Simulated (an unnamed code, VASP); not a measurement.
# HfSeS in two plane-wave programs, part 2 of 2

One calculation is typed for both programs; each brings its own data sets. How far apart do they land? The cell is taken from a series of runs on this material, whose earlier steps may have relaxed, scaled, displaced or heated it; both programs get it as it stands.

VASP 6.6.1 and the unnamed code.

So far: The starting structure; VASP: zone-centre phonons, PBEsol with D4.

## (3) the unnamed code: zone-centre phonons, PBEsol with D4

Level of this step: the unnamed code beside VASP: Kohn-Sham DFT, plane waves, PBEsol with D4 (unnamed code).

The unnamed code runs on its default PAW (the set named soft_2) files.

The same cell, functional, mesh and smearing now go to the unnamed code, which takes its cutoff from its data sets.

input.yaml reads:

```yaml
crystal:
  lattice:
    - [3.6245334484, -2.826e-07, 0.0]
    - [-1.8122664794, 3.1389381845, 0.0]
    - [0.0, 0.0, 5.8735382465]
  atoms:
    - { symbol: Hf, position: [0.0, 0.0, 0.9872428837] }
    - { symbol: Se, position: [0.3333333333, 0.6666666667, 0.2646622932] }
    - { symbol: S, position: [0.6666666667, 0.3333333333, 0.7480948231] }
total_charge: 0.03
kpoints:
  mp_grid: { grid: [12, 12, 6] }
hamiltonian:
  xc: pbesol
  dispersion: d4
scf:
  occupations: { method: fermi_dirac, width: 0.1 }
  n_extra_bands: 9
output:
  eigenvalues: true
phonons:
  method: dfpt
```

The run is started by

```
> dft run input.yaml --threads 4 --pin off --max-ram 8192MiB --backend cpu --events-out ev --progress --plain --runs-dir out
```

Numbers of over 12 decimals in the logs are rounded to 6 here.

The program printed:

```text
scf.n_extra_bands = 9 over 24 filled bands (N_el = 48.0): the run solves 33 bands
Engine: dft, aarch64-unknown-linux-gnu
Pseudopotentials: kind: paw
Pseudopotential: Hf, paw, valence charge 26, recommended cutoff 420 eV (normal), Hf.paw
Pseudopotential: Se, paw, valence charge 16, recommended cutoff 420 eV (normal), Se.paw
Pseudopotential: S, paw, valence charge 6, recommended cutoff 420 eV (normal), S.paw
Functional definition: PBEsol
  exchange = pbesol_x
  correlation = pbesol_c
Crystal: 3 atoms, lattice volume = 66.824 Å³
Basis set: ecut = 420 eV, 1303 PW (Γ), exchange–correlation on 50×50×80 points (8 copies of the dense FFT grid, shifted against one another)
Bands: 33, of which v1, the nominal top of the filled ones, is band 24 counted from 1 (23 counted from 0)
Symmetry: 6 space group operations
k-points: 242 of 864 (irreducible under 2 space group operations, time reversal used)
Non-local potential: Hf, projectors of the file, l = 0: 3, l = 1: 2, l = 2: 2, l = 3: 3
Non-local potential: Se, projectors of the file, l = 0: 2, l = 1: 2, l = 2: 3, l = 3: 1
Non-local potential: S, projectors of the file, l = 0: 2, l = 1: 2, l = 2: 2
PAW form: soft (Blöchl's): semilocal exchange-correlation on the pseudo side does not see the compensation charge
PAW frozen core: Hf, regenerated for the run's functional, and the local potential with it (the file was generated under x = pbe(κ = 0.804, μ = 0.219515), c = pbe(β = 0.066725))
PAW frozen core: Se, regenerated for the run's functional, and the local potential with it (the file was generated under x = pbe(κ = 0.804, μ = 0.219515), c = pbe(β = 0.066725))
PAW frozen core: S, regenerated for the run's functional, and the local potential with it (the file was generated under x = pbe(κ = 0.804, μ = 0.219515), c = pbe(β = 0.066725))
PAW one-centre angular grid: Hf, 590 points (default); XC on 64 Gauss nodes
PAW one-centre angular grid: Se, 590 points (default); XC on 64 Gauss nodes
PAW one-centre angular grid: S, 110 points (default); XC on 64 Gauss nodes
Initial density: superposition of atomic densities (neutral atoms scaled as one to the charged cell's electrons: chi_scale 0, normalization atom), corrected by the library's trained network
Initial wavefunctions: pseudopotential atomic-orbital guess
Functional: x = pbesol(κ = 0.804, μ = 0.123457), c = pbesol(β = 0.046)
SCF iter   1: F=—  HF=-21912.349960 eV  |F-HF|=—  |Δ(HF+E_count)|=         —  Δρ=6.71e-3  dr2=6.87e-2  ethr=1.77e-3  ⟨swp⟩=5.1  Hψ=30628  notcnv=0  defer=18
preconditioner: auto → Kerker (q_TF=auto, 2.582 Å⁻¹)  [metal: Δε(μ)=0.038 eV  Ē_g=14.174 eV  σ=0.100 eV  W_gap=0.09  n_scr=22 (ndim 8)  ℏωp=24.9 eV  f_vac=0.058  D(μ)=0.21/eV (n_scr^D=0)]
SCF iter   2: F=—  HF=-21912.337824 eV  |F-HF|=—  |Δ(HF+E_count)|=   1.21e-2  Δρ=2.88e-3  dr2=1.38e-2  ethr=1.43e-4  ⟨swp⟩=1.0  Hψ=9922  notcnv=0  defer=138
SCF iter   3: F=—  HF=-21912.335142 eV  |F-HF|=—  |Δ(HF+E_count)|=   2.68e-3  Δρ=8.51e-4  dr2=9.81e-4  ethr=2.88e-5  ⟨swp⟩=2.0  Hψ=10847  notcnv=0  defer=138
SCF iter   4: F=—  HF=-21912.334673 eV  |F-HF|=—  |Δ(HF+E_count)|=   4.69e-4  Δρ=4.97e-4  dr2=3.63e-4  ethr=2.04e-6  ⟨swp⟩=2.0  Hψ=12690  notcnv=0  defer=138
SCF iter   5: F=—  HF=-21912.334676 eV  |F-HF|=—  |Δ(HF+E_count)|=   2.82e-6  Δρ=1.65e-4  dr2=7.86e-5  ethr=7.56e-7  ⟨swp⟩=2.0  Hψ=13291  notcnv=0  defer=138
SCF iter   6: F=—  HF=-21912.334655 eV  |F-HF|=—  |Δ(HF+E_count)|=   2.10e-5  Δρ=8.88e-5  dr2=1.58e-5  ethr=1.64e-7  ⟨swp⟩=2.0  Hψ=13041  notcnv=0  defer=138
SCF iter   7: F=—  HF=-21912.334655 eV  |F-HF|=—  |Δ(HF+E_count)|=   8.36e-8  Δρ=4.90e-5  dr2=6.85e-6  ethr=3.28e-8  ⟨swp⟩=2.0  Hψ=13228  notcnv=0  defer=138
SCF iter   8: F=—  HF=-21912.334651 eV  |F-HF|=—  |Δ(HF+E_count)|=   3.98e-6  Δρ=1.64e-5  dr2=4.23e-7  ethr=1.43e-8  ⟨swp⟩=3.0  Hψ=13509  notcnv=0  defer=138
SCF iter   9: F=—  HF=-21912.334653 eV  |F-HF|=—  |Δ(HF+E_count)|=   2.24e-6  Δρ=6.89e-6  dr2=5.87e-8  ethr=8.81e-10  ⟨swp⟩=2.0  Hψ=13325  notcnv=0  defer=138
SCF iter  10: F=—  HF=-21912.334653 eV  |F-HF|=—  |Δ(HF+E_count)|=   1.81e-8  Δρ=2.07e-6  dr2=3.92e-9  ethr=1.22e-10  ⟨swp⟩=2.0  Hψ=11146  notcnv=0  defer=138
SCF iter  11: F=—  HF=-21912.334653 eV  |F-HF|=—  |Δ(HF+E_count)|=   2.19e-9  Δρ=6.48e-7  dr2=3.94e-10  ethr=8.17e-12  ⟨swp⟩=2.0  Hψ=11114  notcnv=0  defer=138
SCF iter  12: F=—  HF=-21912.334653 eV  |F-HF|=—  |Δ(HF+E_count)|=  2.58e-10  Δρ=1.63e-7  dr2=2.67e-11  ethr=1.00e-12  ⟨swp⟩=2.0  Hψ=11128  notcnv=0  defer=138
SCF iter  13: F=-21912.334653 eV  HF=-21912.334653 eV  |F-HF|=1.09e-11  |Δ(HF+E_count)|=  1.09e-11  Δρ=5.90e-8  dr2=3.35e-12  ethr=1.00e-12  ⟨swp⟩=10.0  Hψ=41527  notcnv=0
SCF 1 converged in 13 iterations: F = -21912.334653 eV  dr2 = 3.35e-12
  greatest PAW one-centre occupation: 1.000 electrons in one spin orbital (limit 2), on the Se atom at site 1 (counted from 0), in its partial waves of l = 2
DFPT response loops at Γ: preconditioner auto → Kerker (q_TF=auto, 2.582 Å⁻¹) (partly filled bands, converged f_vac=0.051); β = 1.00, the filter's whole step (`scf.mixing.beta` (0.50) is not read by the response loops under this deck's `scf.mixing.preconditioner`; to damp them name `kerker` or `kerker_dos`, under which they read `scf.mixing.beta`, and type it under 1.00, their step now; both keys bind the ground state too); Broyden in place of MSR1
SCF converged after 13 iterations
Free energy (F): -21912.334653 eV
Harris-Foulkes:  -21912.334653 eV  (|F-HF|=1.09e-11)
Internal energy: -21912.327362 eV  (E = F + TS)
E sigma→0 (E₀):  -21912.331008 eV
Entropy (-TS):   -0.007290 eV (-2.430 meV/atom)
Fermi energy:    10.919214 eV
--- Per-component energies (eV) ---
  E_band       = -508.793467
  E_kinetic    = 647.750792
  E_local      = -9960.166235  (includes V_loc(G=0)·N_el)
  E_nonlocal   = -1802.627243
  E_hartree    = 4711.415165
  E_xc         = -497.275003
  E_vxc        = -451.600040  (∫ρ·V_xc dr)
  E_paw        = -9258.169707  (= ΣΔE_a)
  E_vpaw       = 1635.019561  (= ΣTr[D̂ρ^β])
  E_aug_tail   = -0.000575  (compensation charges beyond the density's cutoff)
  E_ewald      = -5755.051856
  E_disp       = -0.524193  (pairwise vdW)
  E_core_change = 2.321491  (= ΣΔE_core)
  E_smearing   = -0.007290  (= −TS)
  E_closure    = 0.000000  (closes the sum)
  E_deformation_potential = 0.526696  (in the stress; not in F)
  Σ components = -21912.334653   (vs F -21912.334653, Δ=0.00e0)
--- Band table (eV; the first three rows and the last of 242) ---
  k-point 0: bands = [... 20 lower, 7.9425, 10.8914, 11.0062, 11.0062, 12.4893, 12.4893, 12.8711, 15.6389, ... 5 higher]
  k-point 1: bands = [... 20 lower, 7.9565, 10.2858, 10.9497, 10.9497, 12.4756, 12.4756, 13.0573, 15.9386, ... 5 higher]
  k-point 2: bands = [... 20 lower, 7.9854, 9.1834, 10.8405, 10.8405, 12.4475, 12.4475, 13.2109, 16.2470, ... 5 higher]
  k-point 241: bands = [... 20 lower, 7.7290, 8.3360, 8.7849, 9.2041, 12.9028, 13.1702, 14.6361, 15.8668, ... 5 higher]
--- Phonons (Γ-DFPT): 6 representative perturbations + reference, on 242 of 864 k-points (Σ response iterations 21) ---
  k mesh reduced under 2 symmetry operations, with k and −k counted as one. Each operation leaves every solved perturbation unchanged. A smaller set is not used because it would not reduce the number of displacements times k-points to solve
  ASR residual: 5.156e-5 → 0.000e0 eV/Å²; symmetrization residual: 3.518e-5 eV/Å²
  pairwise dispersion correction: d4 (s6 = 1.0, s8 = 1.71885698, s9 = 1.0, a1 = 0.47901421, a2_bohr = 5.96771589), with the weights of each atom's references fixed at the reference crystal's, and the forces and stress that the weights' published response gives there kept as a pressure on the atom's counted neighbours (hamiltonian.dispersion)
  ASR residual per site (eV/Å²): 4.61e-5 4.53e-5 5.16e-5
  Γ frequencies (cm⁻¹): 0.00 0.00 0.00 114.71 114.71 220.13 227.00 227.00 302.45
  non-analytic LO–TO correction: not included (Born effective charges unavailable; polar crystals: no LO–TO splitting at Γ)
```

Elapsed: 97 s, on 4 threads of Arm Neoverse V2, shared host; peak memory 1.8 GiB.

## (4) Side by side

Known differences besides the potentials themselves: the cutoff is 420 eV in the unnamed code and 500 eV in VASP; the unnamed code makes its cores anew for this functional, VASP keeps those of its PBE data sets; the unnamed code takes the dispersion share of the force constants at frozen C6 weights, VASP differentiates the full forces; VASP uses finite displacements, the unnamed code perturbation theory. Total energies have different zeros and are not compared.

Both answers:

```csv
quantity,unnamed code,VASP,difference
optical mode 1 to 2 (cm⁻¹),114.7,114.3,+0.36 %
optical mode 3 (cm⁻¹),220.1,220.4,-0.11 %
optical mode 4 to 5 (cm⁻¹),227.0,226.7,+0.14 %
optical mode 6 (cm⁻¹),302.4,303.3,-0.29 %
```

Modes are paired by rising frequency, not by their patterns, so a pair may set unlike modes beside each other; they are those without the splitting of longitudinal modes. The cell carries a charge of +0.03 e against a uniform background, so its pressure also hangs on how the neutralising background is counted, and in a defect's cell a gap may be the spacing between its levels.

## (5) Summary of results

| Quantity | Value |
| --- | --- |
| r.m.s. difference of the optical zone-centre modes, each program's sorted by frequency (zone-centre phonons, PBEsol with D4) | 0.48 cm⁻¹ |

**Reading.** The r.m.s. difference of the optical zone-centre modes, each program's sorted by frequency is 0.48 cm⁻¹ (zone-centre phonons, PBEsol with D4). The data sets hold unlike numbers of valence electrons (47.97 in the unnamed code and 21.97 in VASP), so part of the differences may come from the potentials. Such differences can come from data sets, numerical settings and the points named under the comparisons, not from the functional's error against experiment.

[Lines on the potential files, build, host, timing and source positions are cut from VASP's logs without a mark.]

[Logs are printed without paths, hosts, clocks, repeated set-up lines and the standing remarks that a program may print on its own settings, such as how far it seeks lower states.]

[Hosts, paths, dates, database ids (printed as entryN), source tags and the programs' standing remarks are cut or masked in the printed files.]

[VASP runs that did not converge can be left out without a line of their own.]
